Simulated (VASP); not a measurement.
# Ti2CuSb3 (P-4m2) in VASP: notebook, part 2 of 2

VASP 6.6.1. The steps go on from the part before.

### Step 3. Single point, PBEsol (equal strain along all axes, cell held: +2.0 %, then relaxed in part)

Contents of INCAR:

```
  ALGO = Normal
  EDIFF = 1E-6
  ENCUT = 520
  GGA = PS
  ISIF = 2
  ISMEAR = 0
  LASPH = True
  LCHARG = False
  LREAL = False
  LWAVE = False
  NBANDS = 34
  NELM = 60
  PREC = Accurate
  SIGMA = 0.1
```

Contents of KPOINTS:

```
k-points
0
Gamma
  10 10 6
```

Contents of POSCAR:

```
Ti2CuSb3
1.0
    3.8236958124      0.0000000000      0.0000000000
    0.0000000000      3.8236958124      0.0000000000
    0.0000000000      0.0000000000      8.3348565899
Ti Cu Sb
2 1 3
Direct
    0.0000000000      0.5000000000      0.7373243990
    0.5000000000      0.0000000000      0.2626756010
    0.0000000000      0.0000000000      0.0000000000
    0.0000000000      0.5000000000      0.3738255420
    0.5000000000      0.0000000000      0.6261744580
    0.5000000000      0.5000000000      0.0000000000
```

Potentials or basis: VASP PAW PBE potentials, release 64 (Ti_sv, Cu, Sb).

Launch:

```bash
$ cat potpaw_PBE.64/Ti_sv/POTCAR potpaw_PBE.64/Cu/POTCAR potpaw_PBE.64/Sb/POTCAR > POTCAR
$ mpirun -np 1 vasp_std > vasp.out
```

OUTCAR:

```text
EDIFF = 1E-6
   ENCUT = 520
   GGA = PS
   ISIF = 2
   ISMEAR = 0
   LASPH = True
   LREAL = False
   NELM = 60
   PREC = Accurate

 ion  position               nearest neighbor table
   1  0.000  0.500  0.737-   5 2.86   5 2.86   5 2.86   5 2.86   6 2.91   6 2.91   4 3.03
   2  0.500  0.000  0.263-   4 2.86   4 2.86   4 2.86   4 2.86   6 2.91   6 2.91   5 3.03
   3  0.000  0.000  0.000-   6 2.70   6 2.70   6 2.70   6 2.70
   4  0.000  0.500  0.374-   2 2.86   2 2.86   2 2.86   2 2.86   1 3.03   5 3.43   5 3.43   5 3.43
[... 1100 lines left out ...]
  -------------------------------------------------------------------------------------
  Total       -4.1158692     -4.1158692     -4.0219795      0.0000000      0.0000000      0.0000000
  in kB      -54.1137138    -54.1137138    -52.8792920      0.0000000      0.0000000      0.0000000
  external PRESSURE =     -53.7022399 kB  Pullay stress =       0.0000000 kB

 VOLUME and BASIS-vectors are now :
 -----------------------------------------------------------------------------
  energy-cutoff  :      520.00
  volume of cell :      121.86
      direct lattice vectors                 reciprocal lattice vectors
     3.823695812  0.000000000  0.000000000     0.261527080  0.000000000  0.000000000
     0.000000000  3.823695812  0.000000000     0.000000000  0.261527080  0.000000000
     0.000000000  0.000000000  8.334856590     0.000000000  0.000000000  0.119978069

 POSITION                                       TOTAL-FORCE (eV/Angst)
 -----------------------------------------------------------------------------------
      0.00000      1.91185      6.14549        -0.000000      0.000000     -0.004241
      1.91185      0.00000      2.18936         0.000000      0.000000      0.004241
      0.00000      0.00000      0.00000        -0.000000      0.000000      0.000000
      0.00000      1.91185      3.11578        -0.000000      0.000000      0.000122
      1.91185      0.00000      5.21907        -0.000000     -0.000000     -0.000122
      1.91185      1.91185      0.00000        -0.000000     -0.000000      0.000000
 -----------------------------------------------------------------------------------
    total drift:                               -0.000000      0.000000      0.000000

  FREE ENERGIE OF THE ION-ELECTRON SYSTEM (eV)
  ---------------------------------------------------
  free  energy   TOTEN  =       -36.6882134308 eV

  energy  without entropy=      -36.6614321555  energy(sigma->0) =      -36.67482279
```

stdout:

```text
POSCAR found type information on POSCAR TiCuSb
 POSCAR found :  3 types and       6 ions
 scaLAPACK will be used
 -----------------------------------------------------------------------------
|                                                                             |
|                                                                             |
|     You enforced a specific xc type in the INCAR file but a different       |
|     I HOPE YOU KNOW WHAT YOU ARE DOING!                                     |
|                                                                             |
 -----------------------------------------------------------------------------

 LDA part: xc-table for (Slater+PW92), standard interpolation
 POSCAR, INCAR and KPOINTS ok, starting setup
 FFT: planning ... GRIDC
 FFT: planning ... GRID_SOFT
 FFT: planning ... GRID
 WAVECAR not read
 entering main loop
```

Run time: 5.4 min. Hardware: 1 thread of Intel Xeon Platinum 8559C (Emerald Rapids), shared host; peak memory 0.45 GiB.

Results:

| Quantity | Value |
| --- | --- |
| Free energy | -36.6882 eV |
| Pressure | -5.4 GPa |
| Largest force | 0.004 eV/Å |
| Band gap on the k mesh | zero (bands 25 and 26 overlap by 1.95 eV) |

Forces on the atoms (eV/Å):
```
Ti   0.000  0.000 -0.004
Ti   0.000  0.000  0.004
Cu   0.000  0.000  0.000
Sb   0.000  0.000  0.000
Sb   0.000  0.000  0.000
Sb   0.000  0.000  0.000
```

Caveat: the cell differs from its parent crystal (equal strain along all axes, cell held: +2.0 %, then relaxed in part); the cell stands under tension; the PAW data sets were made with another functional, which shifts forces and pressure a little; spin-orbit coupling is left out, which moves the levels of the heavy elements.

### Step 4. Single point, PBEsol (equal strain along all axes, cell held: +4.0 %, then relaxed in part)

Contents of INCAR:

```
SYSTEM = Ti2CuSb3
PREC = Accurate
ENCUT = 520
EDIFF = 1E-6
ISMEAR = 0
SIGMA = 0.1
LREAL = .False.
LASPH = .True.
NELM = 100
ALGO = Normal
ISIF = 2
LWAVE = .False.
LCHARG = .True.
GGA = PS
LELF = .True.
LVHAR = .True.
NBANDS = 34
```

Contents of KPOINTS:

```
Automatic mesh
0
Gamma
  10 10 6
  0 0 0
```

Contents of POSCAR:

```
Ti2CuSb3
1.0
    3.8986702400      0.0000000000      0.0000000000
    0.0000000000      3.8986702400      0.0000000000
    0.0000000000      0.0000000000      8.4982851504
Ti Cu Sb
2 1 3
Direct
    0.0000000000      0.5000000000      0.7371639644
    0.5000000000      0.0000000000      0.2628360356
    0.0000000000      0.0000000000      0.0000000000
    0.0000000000      0.5000000000      0.3722036376
    0.5000000000      0.0000000000      0.6277963624
    0.5000000000      0.5000000000      0.0000000000
```

Launch:

```bash
$ cat potpaw_PBE.64/Ti_sv/POTCAR potpaw_PBE.64/Cu/POTCAR potpaw_PBE.64/Sb/POTCAR > POTCAR
$ mpirun -np 1 vasp_std > vasp.out
```

Run time: 11 min. Hardware: 1 thread of Intel Xeon Platinum 8559C (Emerald Rapids), shared host; peak memory 0.47 GiB.

Results (log left out):

```yaml
Free_energy: -36.3481 eV
Pressure: -9.4 GPa
Largest_force: 0.004 eV/Å
Band_gap_on_the_k_mesh: zero (bands 25 and 26 overlap by 1.82 eV)
```

Forces on the atoms (eV/Å):
```
Ti   0.000  0.000 -0.004
Ti   0.000  0.000  0.004
Cu   0.000  0.000  0.000
Sb   0.000  0.000  0.004
Sb   0.000  0.000 -0.004
Sb   0.000  0.000  0.000
```

Stress tensor (GPa, compression positive):
```
-9.49  0.00  0.00
 0.00 -9.49  0.00
 0.00  0.00 -9.14
```

Levels at points of the mesh, in eV from the Fermi level:
| k point | band 23 | band 24 | band 25 | band 26 | band 27 | band 28 |
| --- | --- | --- | --- | --- | --- | --- |
| (0.00, 0.00, 0.00) | -0.94 | -0.60 | 0.51 | 0.51 | 0.82 | 0.87 |
| (0.50, 0.00, 0.00) | -0.73 | -0.71 | 0.32 | 0.44 | 0.70 | 1.33 |
| (0.50, 0.50, 0.00) | -1.79 | -1.56 | -1.56 | -1.18 | 0.04 | 1.50 |
| (0.00, 0.00, 0.50) | -0.84 | -0.37 | 0.22 | 0.76 | 0.76 | 0.85 |
| (0.50, 0.00, 0.50) | -1.09 | -0.14 | 0.21 | 0.43 | 0.80 | 1.36 |
| (0.50, 0.50, 0.50) | -1.59 | -1.38 | -1.07 | -1.07 | -0.01 | 1.42 |

Caveat: the cell differs from its parent crystal (equal strain along all axes, cell held: +4.0 %, then relaxed in part); the cell stands under tension; the PAW data sets were made with another functional, which shifts forces and pressure a little; spin-orbit coupling is left out, which moves the levels of the heavy elements.

### Step 5. Overview

```tsv
cell	gap on the mesh (eV)	pressure (GPa)
a = 3.674, b = 3.674, c = 8.008 Å, 6 atoms, atomic positions A	none	7.5
a = 3.824, b = 3.824, c = 8.335 Å, 6 atoms, atomic positions B	none	-5.4
a = 3.899, b = 3.899, c = 8.498 Å, 6 atoms, atomic positions C	none	-9.4
```

Alike in all rows: task single point; level PBEsol; potentials or basis VASP PAW PBE potentials, release 64 (Ti_sv, Cu, Sb); no spin polarisation; k mesh 10 × 10 × 6; cutoff (eV) 520; smearing gaussian 0.1 eV.

Caveats: the PAW data sets were made with another functional, which shifts forces and pressure a little; spin-orbit coupling is left out, which moves the levels of the heavy elements; the cell stands under tension (at least some runs); the cell stands under pressure (at least some runs).

Total energies depend on the potentials used, so only differences within one code and one set of settings carry meaning.
